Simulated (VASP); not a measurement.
# Ta3Sb (Pm-3n) in VASP: notebook, part 2 of 2

VASP 6.6.1.

### Step 3. Relaxation of cell and atoms, PBEsol

This run uses another cell than the first one, of 18.24 Å³/atom.

Input file INCAR:

```
SYSTEM = Ta3Sb
PREC = Accurate
ENCUT = 600
EDIFF = 1E-7
ISMEAR = 0
SIGMA = 0.1
LREAL = .FALSE.
LASPH = .TRUE.
NELM = 60
ALGO = Fast
ISIF = 3
LWAVE = .FALSE.
LCHARG = .FALSE.
GGA = PS
IBRION = 2
NSW = 100
EDIFFG = -0.005
```

Input file KPOINTS:

```
regular mesh
0
G
  8 8 8
  0 0 0
```

Input file POSCAR:

```
Ta3Sb
1.0
    5.2650000000      0.0000000000      0.0000000000
    0.0000000000      5.2650000000      0.0000000000
    0.0000000000      0.0000000000      5.2650000000
Ta Sb
6 2
Direct
    0.2500000000      0.0000000000      0.5000000000
    0.5000000000      0.7500000000      0.0000000000
    0.7500000000      0.0000000000      0.5000000000
    0.5000000000      0.2500000000      0.0000000000
    0.0000000000      0.5000000000      0.7500000000
    0.0000000000      0.5000000000      0.2500000000
    0.0000000000      0.0000000000      0.0000000000
    0.5000000000      0.5000000000      0.5000000000
```

Potentials or basis: VASP PAW PBE potentials, release 64 (Ta_pv, Sb).

On the command line:

```
$ cat potpaw_PBE.64/Ta_pv/POTCAR potpaw_PBE.64/Sb/POTCAR > POTCAR
$ mpirun -np 1 vasp_std > vasp.out
```

OUTCAR:

```text
SYSTEM = Ta3Sb
   PREC = Accurate
   ENCUT = 600
   EDIFF = 1E-7
   ISMEAR = 0
   LREAL = .FALSE.
   LASPH = .TRUE.
   NELM = 60
   ISIF = 3
   GGA = PS
   IBRION = 2
   NSW = 100
   EDIFFG = -0.005

 ion  position               nearest neighbor table
   1  0.250  0.000  0.500-   3 2.63   3 2.63   8 2.94   7 2.94   8 2.94   7 2.94   4 3.22   2 3.22
                             4 3.22   5 3.22   5 3.22   6 3.22   6 3.22   2 3.22
   2  0.500  0.750  0.000-   4 2.63   4 2.63   8 2.94   8 2.94   7 2.94   7 2.94   1 3.22   1 3.22
                             3 3.22   5 3.22   6 3.22   5 3.22   6 3.22   3 3.22
   3  0.750  0.000  0.500-   1 2.63   1 2.63   8 2.94   7 2.94   8 2.94   7 2.94   4 3.22   2 3.22
                             4 3.22   5 3.22   5 3.22   6 3.22   6 3.22   2 3.22
   4  0.500  0.250  0.000-   2 2.63   2 2.63   8 2.94   8 2.94   7 2.94   7 2.94   3 3.22   1 3.22
                             3 3.22   5 3.22   6 3.22   5 3.22   6 3.22   1 3.22
   5  0.000  0.500  0.750-   6 2.63   6 2.63   8 2.94   7 2.94   7 2.94   8 2.94   3 3.22   4 3.22
                             1 3.22   3 3.22   1 3.22   2 3.22   4 3.22   2 3.22
   6  0.000  0.500  0.250-   5 2.63   5 2.63   8 2.94   7 2.94   7 2.94   8 2.94   3 3.22   4 3.22
                             1 3.22   3 3.22   1 3.22   2 3.22   4 3.22   2 3.22
   7  0.000  0.000  0.000-   1 2.94   2 2.94   3 2.94   4 2.94   5 2.94   6 2.94   1 2.94   3 2.94
                             5 2.94   6 2.94   2 2.94   4 2.94
   8  0.500  0.500  0.500-   1 2.94   2 2.94   3 2.94   4 2.94   5 2.94   6 2.94   2 2.94   4 2.94
                             1 2.94   3 2.94   5 2.94   6 2.94

  LATTYP: Found a simple cubic cell.
 ALAT       =     5.2650000000

  Lattice vectors:
[... 204 lines left out ...]
  in kB      -24.8324265    -24.8324265    -24.8324265      0.0000000      0.0000000     -0.0000000
  external PRESSURE =     -24.8324265 kB  Pullay stress =       0.0000000 kB
[... 71 lines left out ...]
--------------------------------------- Ionic step        3  -------------------------------------------

 number of electron      75.9999979 magnetization

 Free energy of the ion-electron system (eV)
  ---------------------------------------------------
  ext. energy  EPLUGINS =         0.00000000
  ---------------------------------------------------
  free energy    TOTEN  =       -85.60688757 eV

  energy without entropy =      -85.58942209  energy(sigma->0) =      -85.59815483

 E-fermi :   7.8155     XC(G=0): -12.5749

 val. band max:        7.8122383901   @ k =   0.5000   0.5000   0.2500
 cond. band min:       7.8275305307   @ k =   0.5000   0.5000   0.3750
 fundamental gap:      0.0152921406
 Fermi energy:         7.8155418438

 k-point     1 :       0.0000    0.0000    0.0000
  band No.  band energies     occupation
      1     -27.0329      2.00000
      2     -27.0329      2.00000
      3     -26.9033      2.00000
      4     -26.4384      2.00000
      5     -26.4384      2.00000
      6     -26.4384      2.00000
[... 1141 lines left out ...]
     44       9.6106      0.00000
     45      10.3819      0.00000

 [... further k-points ...]

------------------------ aborting loop because EDIFF is reached ----------------------------------------

  FORCE on cell =-STRESS in cart. coord.  units (eV):
  Direction    XX          YY          ZZ          XY          YZ          ZX
  --------------------------------------------------------------------------------------
  -------------------------------------------------------------------------------------
  Total       -0.0192030     -0.0192030     -0.0192030      0.0000000      0.0000000     -0.0000000
  in kB       -0.2134503     -0.2134503     -0.2134503      0.0000000      0.0000000     -0.0000000
  external PRESSURE =      -0.2134503 kB  Pullay stress =       0.0000000 kB
[... 23 lines left out ...]
  FREE ENERGIE OF THE ION-ELECTRON SYSTEM (eV)
  ---------------------------------------------------
  free  energy   TOTEN  =       -85.6068875700 eV

  energy  without entropy=      -85.5894220881  energy(sigma->0) =      -85.59815483

 reached required accuracy - stopping structural energy minimisation
```

Wall time 8.3 min (1 thread of AMD EPYC 9R45 (Zen 5), shared host); peak memory 0.38 GiB.

What came out:

```
Free energy                           : -85.6069 eV
Relaxed volume                        : 18.02 Å³/atom
Relaxed cell                          : a = 5.243 Å, b = 5.243 Å, c = 5.243 Å, α = 90.00°, β = 90.00°, γ = 90.00°
Space group after relaxing (to 0.1 Å) : Pm-3n (No. 223)
Energy gained by relaxing             : 1.8 meV/atom
Ionic steps                           : 3
Pressure after relaxing               : 0.0 GPa
Band gap on the k mesh                : zero (bands 38 and 39 overlap by 0.56 eV)
```

Step by step:
```tsv
step	energy change (eV)	largest force (eV/Å)	pressure (GPa)	volume (Å³)
1	0.0000	0.0000	-2.48	145.95
2	0.0621	0.0000	6.18	140.06
3	-0.0143	0.0000	-0.02	144.14
```

Final structure:
```
Ta Sb
1.0
     5.24317    0.00000    0.00000
     0.00000    5.24317    0.00000
     0.00000    0.00000    5.24317
Ta Sb
6 2
Direct
  0.25000 0.00000 0.50000
  0.50000 0.75000 0.00000
  0.75000 0.00000 0.50000
  0.50000 0.25000 0.00000
  0.00000 0.50000 0.75000
  0.00000 0.50000 0.25000
  0.00000 0.00000 0.00000
  0.50000 0.50000 0.50000
```

Levels at points of the mesh, in eV from the Fermi level:
```tsv
k point	band 34	band 35	band 36	band 37	band 38	band 39	band 40	band 41	band 42	band 43
(0.00, 0.00, 0.00)	-1.03	-1.03	-1.03	-0.27	-0.27	0.23	2.76	2.76	2.76	2.81
(0.50, 0.00, 0.00)	-1.58	-1.27	-1.27	-1.04	-1.04	1.49	1.49	2.38	2.38	2.64
(0.50, 0.50, 0.00)	-0.31	-0.31	0.07	0.07	0.38	0.44	0.44	0.55	0.63	1.34
(0.50, 0.50, 0.50)	-0.25	-0.25	-0.25	-0.18	-0.18	-0.18	-0.18	-0.18	-0.18	2.86
```

Caveat: the PAW data sets were made with another functional, which shifts forces and pressure a little; spin-orbit coupling is left out, which moves the levels of the heavy elements.
